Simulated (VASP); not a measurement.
# TiSiAg2O5 (P4/nmm) in VASP: electric field gradients with r2SCAN

Aim: the electric field gradients of TiSiAg2O5 with r2SCAN.

Program: VASP 6.6.1. These are calculated values, not measurements. Logs are shortened: lines on timing, memory, paths and dates and some standing lists are left out, and cuts for length are marked.

## (1) The cell of the first run

It takes space group P4/nmm (No. 129, tetragonal). The conventional cell has a = 6.559 Å, b = 6.559 Å, c = 5.528 Å, α = 90.00°, β = 90.00°, γ = 90.00°. Ti (site symmetry 4mm) has 5 O at 1.71 to 2.00 Å within 2.3 Å. Within 2.2 Å of Si (site symmetry -4m2) lie 4 O at 1.65 Å. Ag (site symmetry 2/m) has 6 O at 2.48 to 2.71 Å and 4 Ag at 3.28 Å and 2 Ti at 3.35 Å within 3.4 Å. O (site symmetry m) has 1 Si at 1.65 Å and 1 Ti at 2.00 Å within 2.2 Å. Within 2.3 Å of O (site symmetry 4mm) lie 1 Ti at 1.71 Å.

## (2) Electric field gradients, r2SCAN

POSCAR

```
TiSiAg2O5
1.0
    6.5590720000      0.0000000000      0.0000000000
    0.0000000000      6.5590720000      0.0000000000
    0.0000000000      0.0000000000      5.5276480000
Ti Si Ag O
2 2 4 10
Direct
    0.0000000000      0.5000000000      0.9369180000
    0.5000000000      0.0000000000      0.0630820000
    0.5000000000      0.5000000000      0.0000000000
    0.0000000000      0.0000000000      0.0000000000
    0.2500000000      0.2500000000      0.5000000000
    0.7500000000      0.7500000000      0.5000000000
    0.2500000000      0.7500000000      0.5000000000
    0.7500000000      0.2500000000      0.5000000000
    0.2924930000      0.5000000000      0.8317050000
    0.7075070000      0.5000000000      0.8317050000
    0.7924930000      0.0000000000      0.1682950000
    0.2075070000      0.0000000000      0.1682950000
    0.5000000000      0.7075070000      0.1682950000
    0.5000000000      0.2924930000      0.1682950000
    0.0000000000      0.2075070000      0.8317050000
    0.0000000000      0.7924930000      0.8317050000
    0.0000000000      0.5000000000      0.2465530000
    0.5000000000      0.0000000000      0.7534470000
```

INCAR.step1

```
ALGO = Normal ; EDIFF = 1E-4
ENCUT = 520 ; GGA = PE
ISMEAR = -1 ; LASPH = True
LCHARG = False ; LREAL = Auto
LWAVE = True ; NBANDS = 83
NELM = 100 ; PREC = Accurate
SIGMA = 0.02
```

INCAR.step2

```
ALGO = Normal ; EDIFF = 1E-8
ENCUT = 520 ; ISIF = 2
ISMEAR = -1 ; ISTART = 1
LASPH = True ; LCHARG = False
LEFG = True ; LMIXTAU = True
LREAL = Auto ; LWAVE = False
METAGGA = R2SCAN ; NBANDS = 83
NELM = 100 ; PREC = Accurate
SIGMA = 0.02
```

KPOINTS

```
k-points
0
Gamma
  3 3 4
```

Potentials or basis: VASP PAW PBE potentials, release 64 (Ti_sv, Si, Ag, O).

Command:

```
cat potpaw_PBE.64/Ti_sv/POTCAR potpaw_PBE.64/Si/POTCAR potpaw_PBE.64/Ag/POTCAR potpaw_PBE.64/O/POTCAR > POTCAR
cp INCAR.step1 INCAR
mpirun -np 1 vasp_std > vasp.out
cp INCAR.step2 INCAR
mpirun -np 1 vasp_std > vasp.out
```

OUTCAR:

```text
EDIFF = 1E-8
   ENCUT = 520
   ISIF = 2
   ISMEAR = -1
   ISTART = 1
   LASPH = True
   LREAL = Auto
   METAGGA = R2SCAN
   NELM = 100
   PREC = Accurate

 ion  position               nearest neighbor table
   1  0.000  0.500  0.937-  17 1.71  10 2.00  15 2.00  16 2.00   9 2.00
   2  0.500  0.000  0.063-  18 1.71  12 2.00  13 2.00  14 2.00  11 2.00
   3  0.500  0.500  0.000-   9 1.65  10 1.65  13 1.65  14 1.65
   4  0.000  0.000  0.000-  11 1.65  12 1.65  15 1.65  16 1.65
   5  0.250  0.250  0.500-   9 2.48  12 2.48  14 2.48  15 2.48  17 2.71  18 2.71   7 3.28   8 3.28
                             7 3.28   8 3.28
   6  0.750  0.750  0.500-  10 2.48  11 2.48  13 2.48  16 2.48  17 2.71  18 2.71   7 3.28   8 3.28
                             8 3.28   7 3.28
   7  0.250  0.750  0.500-   9 2.48  12 2.48  13 2.48  16 2.48  17 2.71  18 2.71   5 3.28   6 3.28
                             5 3.28   6 3.28
   8  0.750  0.250  0.500-  10 2.48  11 2.48  14 2.48  15 2.48  17 2.71  18 2.71   5 3.28   6 3.28
                             6 3.28   5 3.28
   9  0.292  0.500  0.832-   3 1.65   1 2.00   5 2.48   7 2.48
  10  0.708  0.500  0.832-   3 1.65   1 2.00   6 2.48   8 2.48
  11  0.792  0.000  0.168-   4 1.65   2 2.00   6 2.48   8 2.48
  12  0.208  0.000  0.168-   4 1.65   2 2.00   5 2.48   7 2.48
  13  0.500  0.708  0.168-   3 1.65   2 2.00   6 2.48   7 2.48
  14  0.500  0.292  0.168-   3 1.65   2 2.00   5 2.48   8 2.48
  15  0.000  0.208  0.832-   4 1.65   1 2.00   5 2.48   8 2.48
  16  0.000  0.792  0.832-   4 1.65   1 2.00   6 2.48   7 2.48
  17  0.000  0.500  0.247-   1 1.71   5 2.71   6 2.71   7 2.71   8 2.71
  18  0.500  0.000  0.753-   2 1.71   5 2.71   6 2.71   7 2.71   8 2.71

  LATTYP: Found a simple tetragonal cell.
 ALAT       =     6.5590720000
 C/A-ratio  =     0.8427484864

  Lattice vectors:

 A1 = (   6.5590720000,   0.0000000000,   0.0000000000)
 A2 = (   0.0000000000,   6.5590720000,   0.0000000000)
 A3 = (   0.0000000000,   0.0000000000,   5.5276480000)

Analysis of symmetry for initial positions (statically):
=====================================================================
 Subroutine PRICEL returns:
 Original cell was already a primitive cell.

[... 942 lines left out ...]
------------------------ aborting loop because EDIFF is reached ----------------------------------------

  FORCE on cell =-STRESS in cart. coord.  units (eV):
  Direction    XX          YY          ZZ          XY          YZ          ZX
  --------------------------------------------------------------------------------------
  -------------------------------------------------------------------------------------
  Total       -7.2931601     -7.2931601     -7.0948996      0.0000000      0.0000000     -0.0000000
  in kB      -49.1361533    -49.1361533    -47.8004143      0.0000000      0.0000000     -0.0000000
  external PRESSURE =     -48.6909069 kB  Pullay stress =       0.0000000 kB

 VOLUME and BASIS-vectors are now :
 -----------------------------------------------------------------------------
  energy-cutoff  :      520.00
  volume of cell :      237.81
      direct lattice vectors                 reciprocal lattice vectors
     6.559072000  0.000000000  0.000000000     0.152460592  0.000000000  0.000000000
     0.000000000  6.559072000  0.000000000     0.000000000  0.152460592  0.000000000
     0.000000000  0.000000000  5.527648000     0.000000000  0.000000000  0.180908770

 POSITION                                       TOTAL-FORCE (eV/Angst)
 -----------------------------------------------------------------------------------
      0.00000      3.27954      5.17895         0.000000      0.000000      0.043968
      3.27954      0.00000      0.34870         0.000000      0.000000     -0.043968
      3.27954      3.27954      0.00000        -0.000000     -0.000000      0.000000
      0.00000      0.00000      0.00000         0.000000      0.000000      0.000000
      1.63977      1.63977      2.76382         0.000000      0.000000      0.000000
      4.91930      4.91930      2.76382        -0.000000      0.000000      0.000000
[... 10 lines left out ...]
      0.00000      3.27954      1.36286         0.000000      0.000000     -0.214870
      3.27954      0.00000      4.16479        -0.000000      0.000000      0.214870
 -----------------------------------------------------------------------------------
    total drift:                                0.000000      0.000000      0.000000

  FREE ENERGIE OF THE ION-ELECTRON SYSTEM (eV)
  ---------------------------------------------------
  free  energy   TOTEN  =      -226.9933277169 eV

  energy  without entropy=     -226.9933277169  energy(sigma->0) =     -226.99332772

 Electric field gradients (V/A^2)
---------------------------------------------------------------------
 ion       V_xx      V_yy      V_zz      V_xy      V_xz      V_yz
---------------------------------------------------------------------
   1      -6.315    -6.315    12.630     0.000     0.000    -0.000
   2      -6.315    -6.315    12.630    -0.000    -0.000     0.000
   3      -5.563    -5.563    11.125    -0.000    -0.000     0.000
   4      -5.563    -5.563    11.125     0.000     0.000     0.000
   5      23.963    23.963   -47.926   -19.553    26.822   -26.822
   6      23.963    23.963   -47.926   -19.553   -26.822    26.822
[... 10 lines left out ...]
  17       4.440     4.440    -8.880    -0.000     0.000     0.000
  18       4.440     4.440    -8.880     0.000    -0.000    -0.000
---------------------------------------------------------------------

 Electric field gradients after diagonalization (V/A^2)
 (convention: |V_zz| > |V_xx| > |V_yy|)
----------------------------------------------------------------------
 ion       V_xx      V_yy      V_zz     asymmetry (V_yy - V_xx)/ V_zz
----------------------------------------------------------------------
   1      -6.315    -6.315    12.630       0.000
   2      -6.315    -6.315    12.630       0.000
   3      -5.563    -5.563    11.125       0.000
   4      -5.563    -5.563    11.125       0.000
   5      57.202     4.411   -61.613       0.857
   6      57.202     4.411   -61.613       0.857
[... 10 lines left out ...]
  17       4.440     4.440    -8.880       0.000
  18       4.440     4.440    -8.880       0.000
----------------------------------------------------------------------

           NMR quadrupolar parameters

 Cq : quadrupolar parameter    Cq=e*Q*V_zz/h
 eta: asymmetry parameters     (V_yy - V_xx)/ V_zz
 Q  : nuclear electric quadrupole moment in mb (millibarn)
----------------------------------------------------------------------
 ion       Cq(MHz)       eta       Q (mb)
----------------------------------------------------------------------
   1       0.031       0.000       1.000
   2       0.031       0.000       1.000
   3       0.027       0.000       1.000
   4       0.027       0.000       1.000
   5      -0.149       0.857       1.000
   6      -0.149       0.857       1.000
[... 10 lines left out ...]
  17      -0.021       0.000       1.000
  18      -0.021       0.000       1.000
----------------------------------------------------------------------
```

OUTCAR.step1:

```text
EDIFF = 1E-4
   ENCUT = 520
   GGA = PE
   ISMEAR = -1
   LASPH = True
   LREAL = Auto
   NELM = 100
[... 1008 lines left out ...]
      1.63977      1.63977      2.76382         0.000000      0.000000      0.000000
      4.91930      4.91930      2.76382         0.000000     -0.000000      0.000000
[... 10 lines left out ...]
      0.00000      3.27954      1.36286         0.000000     -0.000000     -0.135405
      3.27954      0.00000      4.16479        -0.000000      0.000000      0.135405
 -----------------------------------------------------------------------------------
    total drift:                                0.000000      0.000000      0.000000

  FREE ENERGIE OF THE ION-ELECTRON SYSTEM (eV)
  ---------------------------------------------------
  free  energy   TOTEN  =      -121.6031089960 eV

  energy  without entropy=     -121.6031089960  energy(sigma->0) =     -121.60310900
```

It took 11 min on 1 thread of Intel Xeon Platinum 8488C (Sapphire Rapids), shared host; peak memory 0.39 GiB.

What came out:

- Free energy: -226.9933 eV
- Pressure: -4.9 GPa
- Largest force: 0.220 eV/Å
- Band gap on the k mesh: 1.75 eV
- Largest electric field gradient by atom: Ti +12.6; Si +11.1; Ag -61.6; O +50.2, -8.9 (each value once) V/Å²

Forces on the atoms (eV/Å):
```
Ti   0.000  0.000  0.044
Ti   0.000  0.000 -0.044
Si   0.000  0.000  0.000
Si   0.000  0.000  0.000
Ag   0.000  0.000  0.000
Ag   0.000  0.000  0.000
Ag   0.000  0.000  0.000
Ag   0.000  0.000  0.000
O    0.148  0.000  0.162
O   -0.148  0.000  0.162
O    0.148  0.000 -0.162
O   -0.148  0.000 -0.162
O    0.000 -0.148 -0.162
O    0.000  0.148 -0.162
O    0.000 -0.148  0.162
O    0.000  0.148  0.162
O    0.000  0.000 -0.215
O    0.000  0.000  0.215
```

Electric field gradients, principal values (V/Å²):
```
atom   least   middle  greatest (by size)
1 Ti  -6.315   -6.315              12.630
2 Ti  -6.315   -6.315              12.630
3 Si  -5.563   -5.563              11.125
4 Si  -5.563   -5.563              11.125
5 Ag   4.411   57.202             -61.613
6 Ag   4.411   57.202             -61.613
7 Ag   4.411   57.202             -61.613
8 Ag   4.411   57.202             -61.613
 9 O  -2.271  -47.966              50.237
10 O  -2.271  -47.966              50.237
11 O  -2.271  -47.966              50.237
12 O  -2.271  -47.966              50.237
13 O  -2.271  -47.966              50.237
14 O  -2.271  -47.966              50.237
15 O  -2.271  -47.966              50.237
16 O  -2.271  -47.966              50.237
17 O   4.440    4.440              -8.880
18 O   4.440    4.440              -8.880
```

Caveat: the cell stands under tension; without QUAD_EFG the Cq values of the log hold for a quadrupole moment of 1 mb, not for the nuclei; the PAW data sets were made with another functional, which shifts forces and pressure a little.
